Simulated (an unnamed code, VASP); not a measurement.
# Tm: VASP beside the unnamed code

Wanted: the spread between two codes on one cell, functional and k mesh.

Calculated with the unnamed code; plane waves, with VASP 6.6.1 beside it; single point at PBE and single point at RPBE with D4.

In doubt: a part-filled 4f shell, where there is one, can sit in one of many states, so energies may not be the lowest and differences between runs may mislead; derivatives with an open 4f shell can jump between states, which bears on forces and vibrations.

**1. Starting point**

Symmetry: P6_3/mmc, No. 194, hexagonal system. Conventional cell: a = 3.538 Å, b = 3.538 Å, c = 5.555 Å, α = 90.00°, β = 90.00°, γ = 120.00°. Tm has 12 Tm at 3.45 to 3.54 Å nearest.

Coordinates:

```xyz
2
Lattice="3.5375 0.0000 0.0000 -1.7688 3.0636 0.0000 0.0000 0.0000 5.5546" Properties=species:S:1:pos:R:3 pbc="T T T"
Tm    1.7688    1.0212    4.1659
Tm    0.0000    2.0424    1.3886
```

**2. VASP: single point, PBE**

With cell and atoms fixed, the geometry can't cause a difference; cores, projectors, grids and the points listed under the comparison can.

Lines of VASP's logs that name or quote its potential files are left out.

INCAR reads:

```
SYSTEM = Tm
PREC = Accurate
ENCUT = 450
EDIFF = 1E-06
NELM = 100
ISMEAR = -1
SIGMA = 0.05
LREAL = .FALSE.
ALGO = Normal
GGA = PE
ISPIN = 2
MAGMOM = 2 2
LMAXMIX = 6
LORBIT = 11
LWAVE = .FALSE.
LCHARG = .TRUE.
ISIF = 2
LELF = .TRUE.
LVHAR = .TRUE.
```

POSCAR reads:

```
Tm
1.0
    3.5375000000      0.0000000000      0.0000000000
   -1.7687500000      3.0635648659      0.0000000000
    0.0000000000      0.0000000000      5.5546000000
Tm
2
Direct
    0.6666666667      0.3333333333      0.7500000000
    0.3333333333      0.6666666667      0.2500000000
```

KPOINTS reads:

```
Automatic mesh
0
Gamma
9 9 5
0 0 0
```

Potentials, in the order of the species: Tm (PBE family, release 64).

Run with:

```console
$ mpirun -np 1 vasp_std
```

Numbers of over 12 decimals in the logs are rounded to 6 here.

Log:

```text
[banner, memory and clock lines left out]
running    1 mpi-ranks, on    1 nodes
 distrk:  each k-point on    1 cores,    1 groups
 distr:  one band on    1 cores,    1 groups

 POSCAR found type information on POSCAR Tm
 POSCAR found :  1 types and       2 ions
 LDA part: xc-table for (Slater+PW92), standard interpolation
 POSCAR, INCAR and KPOINTS ok, starting setup
 FFT: planning ... GRIDC
 FFT: planning ... GRID_SOFT
 FFT: planning ... GRID
 WAVECAR not read
 entering main loop
       N       E                     dE             d eps       ncg     rms          rms(c)
DAV:   1     0.297160456524E+03    0.29716E+03   -0.14307E+04  5852   0.862E+03
DAV:   2     0.558692388520E+02   -0.24129E+03   -0.22965E+03  5505   0.752E+02
DAV:   3     0.484778409292E+01   -0.51021E+02   -0.49546E+02  6353   0.205E+02
DAV:   4    -0.504948127475E+01   -0.98973E+01   -0.96120E+01  7875   0.833E+01
DAV:   5    -0.726502965269E+01   -0.22155E+01   -0.21543E+01  8032   0.450E+01    0.359E+01
DAV:   6    -0.785983766658E+01   -0.59481E+00   -0.38127E+00  8163   0.300E+01    0.140E+01
DAV:   7    -0.155628474048E+02   -0.77030E+01   -0.21405E+01  5548   0.118E+02    0.764E+01
DAV:   8    -0.112480880670E+02    0.43148E+01   -0.19469E+00  6812   0.532E+01    0.536E+01
DAV:   9    -0.105644202741E+02    0.68367E+00   -0.64470E-01  7989   0.211E+01    0.489E+01
DAV:  10    -0.834111225440E+01    0.22233E+01   -0.13858E+00  6034   0.627E+01    0.229E+01
DAV:  11    -0.784687625299E+01    0.49424E+00   -0.16123E+00  6645   0.440E+01    0.745E+00
DAV:  12    -0.787612085583E+01   -0.29245E-01   -0.31255E-01  7299   0.133E+01    0.610E+00
DAV:  13    -0.790942625313E+01   -0.33305E-01   -0.10417E-01  8320   0.674E+00    0.666E+00
DAV:  14    -0.789135906672E+01    0.18067E-01   -0.21865E-02  7691   0.102E+01    0.590E+00
[...]
DAV:  27    -0.786580219111E+01    0.41058E-04   -0.44588E-04  7329   0.888E-01    0.710E-02
DAV:  28    -0.786582692145E+01   -0.24730E-04   -0.83534E-05  7841   0.233E-01    0.543E-02
DAV:  29    -0.786583196291E+01   -0.50415E-05   -0.19788E-05  6120   0.455E-02    0.499E-02
DAV:  30    -0.786582918543E+01    0.27775E-05   -0.20012E-06  2785   0.764E-02    0.429E-02
DAV:  31    -0.786583385516E+01   -0.46697E-05   -0.66264E-06  3723   0.144E-01    0.472E-02
DAV:  32    -0.786583686631E+01   -0.30111E-05   -0.34729E-05  4049   0.293E-01    0.333E-02
DAV:  33    -0.786583641885E+01    0.44746E-06   -0.12615E-05  3155   0.194E-01    0.336E-02
DAV:  34    -0.786583664526E+01   -0.22641E-06   -0.19806E-06  3274   0.423E-02
   1 F= -.78658366E+01 E0= -.77570243E+01  d E =-.217625E+00  mag=     2.1564
```

Parts of OUTCAR (step 2):

```text
ion  position               nearest neighbor table
   1  0.667  0.333  0.750-   2 3.45   2 3.45   2 3.45   2 3.45   2 3.45   2 3.45
   2  0.333  0.667  0.250-   1 3.45   1 3.45   1 3.45   1 3.45   1 3.45   1 3.45

  LATTYP: Found a hexagonal cell.
 ALAT       =     3.5375000000
 C/A-ratio  =     1.5702049470

 Subroutine GETGRP returns: Found 24 space group operations
 (whereof 12 operations were pure point group operations)

The static configuration has the point symmetry D_3d.
 The point group associated with its full space group is D_6h.

 Found     36 irreducible k-points:

   k-points           NKPTS =     36   k-points in BZ     NKDIM =     36   number of bands    NBANDS=     29

   dimension x,y,z NGX =    24 NGY =   24 NGZ =   40
   dimension x,y,z NGXF=    48 NGYF=   48 NGZF=   80

   ENCUT  =  450.0 eV  33.07 Ry    5.75 a.u.   6.12  6.12  9.61*2*pi/ulx,y,z

   NELECT =      46.0000    total number of electrons

 k-points in reciprocal lattice and weights: Automatic mesh
   0.00000000  0.00000000  0.00000000       0.002
   0.11111111 -0.00000000  0.00000000       0.015
   0.22222222  0.00000000  0.00000000       0.015
   0.33333333  0.00000000  0.00000000       0.015
   0.44444444  0.00000000  0.00000000       0.015
   0.11111111  0.11111111  0.00000000       0.015
   0.22222222  0.11111111  0.00000000       0.030
   0.33333333  0.11111111  0.00000000       0.030
   0.44444444  0.11111111  0.00000000       0.015
[...]
0.33333333  0.22222222  0.40000000       0.059
   0.33333333  0.33333333  0.40000000       0.010

 average (electrostatic) potential at core
       1 -35.8534       2 -35.8534

 E-fermi :   2.2357

 spin component 1
 k-point     1 :       0.0000    0.0000    0.0000
  band No.  band energies     occupation
    ...
     20       1.2052      1.00000
     21       1.2786      1.00000
     22       1.2786      1.00000
     23       1.3286      1.00000
     24       1.3350      1.00000
     25       3.6342      0.00000
     26       5.1017      0.00000
     27       5.1017      0.00000
     28       5.5227      0.00000
     29       5.8956      0.00000

 k-point     2 :       0.1111   -0.0000    0.0000
  band No.  band energies     occupation
    ...
     20       1.2419      1.00000
     21       1.2690      1.00000
     22       1.2723      1.00000
     23       1.3139      1.00000
     24       1.3224      1.00000
     25       3.4024      0.00000
     26       4.4477      0.00000
     27       5.4028      0.00000
     28       5.5004      0.00000
     29       6.0546      0.00000

 k-point     3 :       0.2222    0.0000    0.0000
  band No.  band energies     occupation
    ...
     20       1.2416      1.00000
     21       1.2452      1.00000
     22       1.2766      1.00000
     23       1.3131      1.00000
     24       1.6504      0.99999
     25       2.8659      0.00000
     26       3.5729      0.00000
     27       4.8081      0.00000
     28       5.3723      0.00000
     29       5.5763      0.00000

 k-point     4 :       0.3333    0.0000    0.0000
  band No.  band energies     occupation
    ...
     20       1.2136      1.00000
     21       1.2202      1.00000
     22       1.2390      1.00000
     23       1.3140      1.00000
     24       1.9743      0.99467
     25       2.3236      0.14717
     26       3.0249      0.00000
     27       4.6731      0.00000
     28       4.8543      0.00000
     29       5.0736      0.00000

 k-point     5 :       0.4444    0.0000    0.0000
  band No.  band energies     occupation
    ...
     21       1.2170      1.00000
     22       1.2260      1.00000
     23       1.3158      1.00000
     24       1.6186      1.00000
     25       2.0006      0.99102
     26       2.7172      0.00007
     27       4.5819      0.00000
     28       4.7944      0.00000
     29       5.2058      0.00000

 k-point     6 :       0.1111    0.1111    0.0000
  band No.  band energies     occupation
    ...
     20       1.2463      1.00000
     21       1.2576      1.00000
     22       1.2961      1.00000
     23       1.3008      1.00000
     24       1.5027      1.00000
     25       3.0314      0.00000
     26       3.7709      0.00000
     27       4.9785      0.00000
     28       5.4224      0.00000
     29       5.8543      0.00000

  Total        0.5218513      0.5218513      1.3882979      0.0000000      0.0000000      0.0000000
  in kB       13.8893219     13.8893219     36.9502107      0.0000000      0.0000000      0.0000000
  external PRESSURE =      21.5762849 kB  Pullay stress =       0.0000000 kB

  energy-cutoff  :      450.00
  volume of cell :       60.20
      direct lattice vectors                 reciprocal lattice vectors
     3.537500000  0.000000000  0.000000000     0.282685512  0.163208557  0.000000000
    -1.768750000  3.063564866  0.000000000     0.000000000  0.326417113  0.000000000
     0.000000000  0.000000000  5.554600000     0.000000000  0.000000000  0.180030965

 POSITION                                       TOTAL-FORCE (eV/Angst)
 -----------------------------------------------------------------------------------
      1.76875      1.02119      4.16595        -0.000000      0.000000      0.000000
     -0.00000      2.04238      1.38865         0.000000      0.000000      0.000000
 -----------------------------------------------------------------------------------
    total drift:                               -0.000000      0.000000     -0.000000

  FREE ENERGIE OF THE ION-ELECTRON SYSTEM (eV)
  ---------------------------------------------------
  free  energy   TOTEN  =        -7.8658366453 eV

  energy  without entropy=       -7.6482119685  energy(sigma->0) =       -7.75702431

 total charge
# of ion       s       p       d       f       tot
--------------------------------------------------
    1        2.220   5.945   0.410  12.514  21.089
    2        2.220   5.945   0.410  12.514  21.089
--------------------------------------------------
tot          4.441  11.889   0.820  25.028  42.177

 magnetization (x)
# of ion       s       p       d       f       tot
--------------------------------------------------
    1        0.003  -0.033  -0.047   1.254   1.177
    2        0.003  -0.033  -0.047   1.254   1.177
--------------------------------------------------
tot          0.005  -0.066  -0.093   2.508   2.354

[... 6 further parts left out ...]
```

Without U or exact exchange, f electrons of an open shell come out too delocalised. At this level the cell is under a pressure of 2.2 GPa, so at these settings it is away from equilibrium.

(Part 1 of 2 ends here.)

[Lines on the potential files, build, host, timing and source positions are cut from VASP's logs without a mark.]

[Logs are printed without paths, hosts, clocks, repeated set-up lines and the standing remarks that a program may print on its own settings, such as how far it seeks lower states.]

[Hosts, paths, dates, database ids (printed as entryN), source tags and the programs' standing remarks are cut or masked in the printed files.]
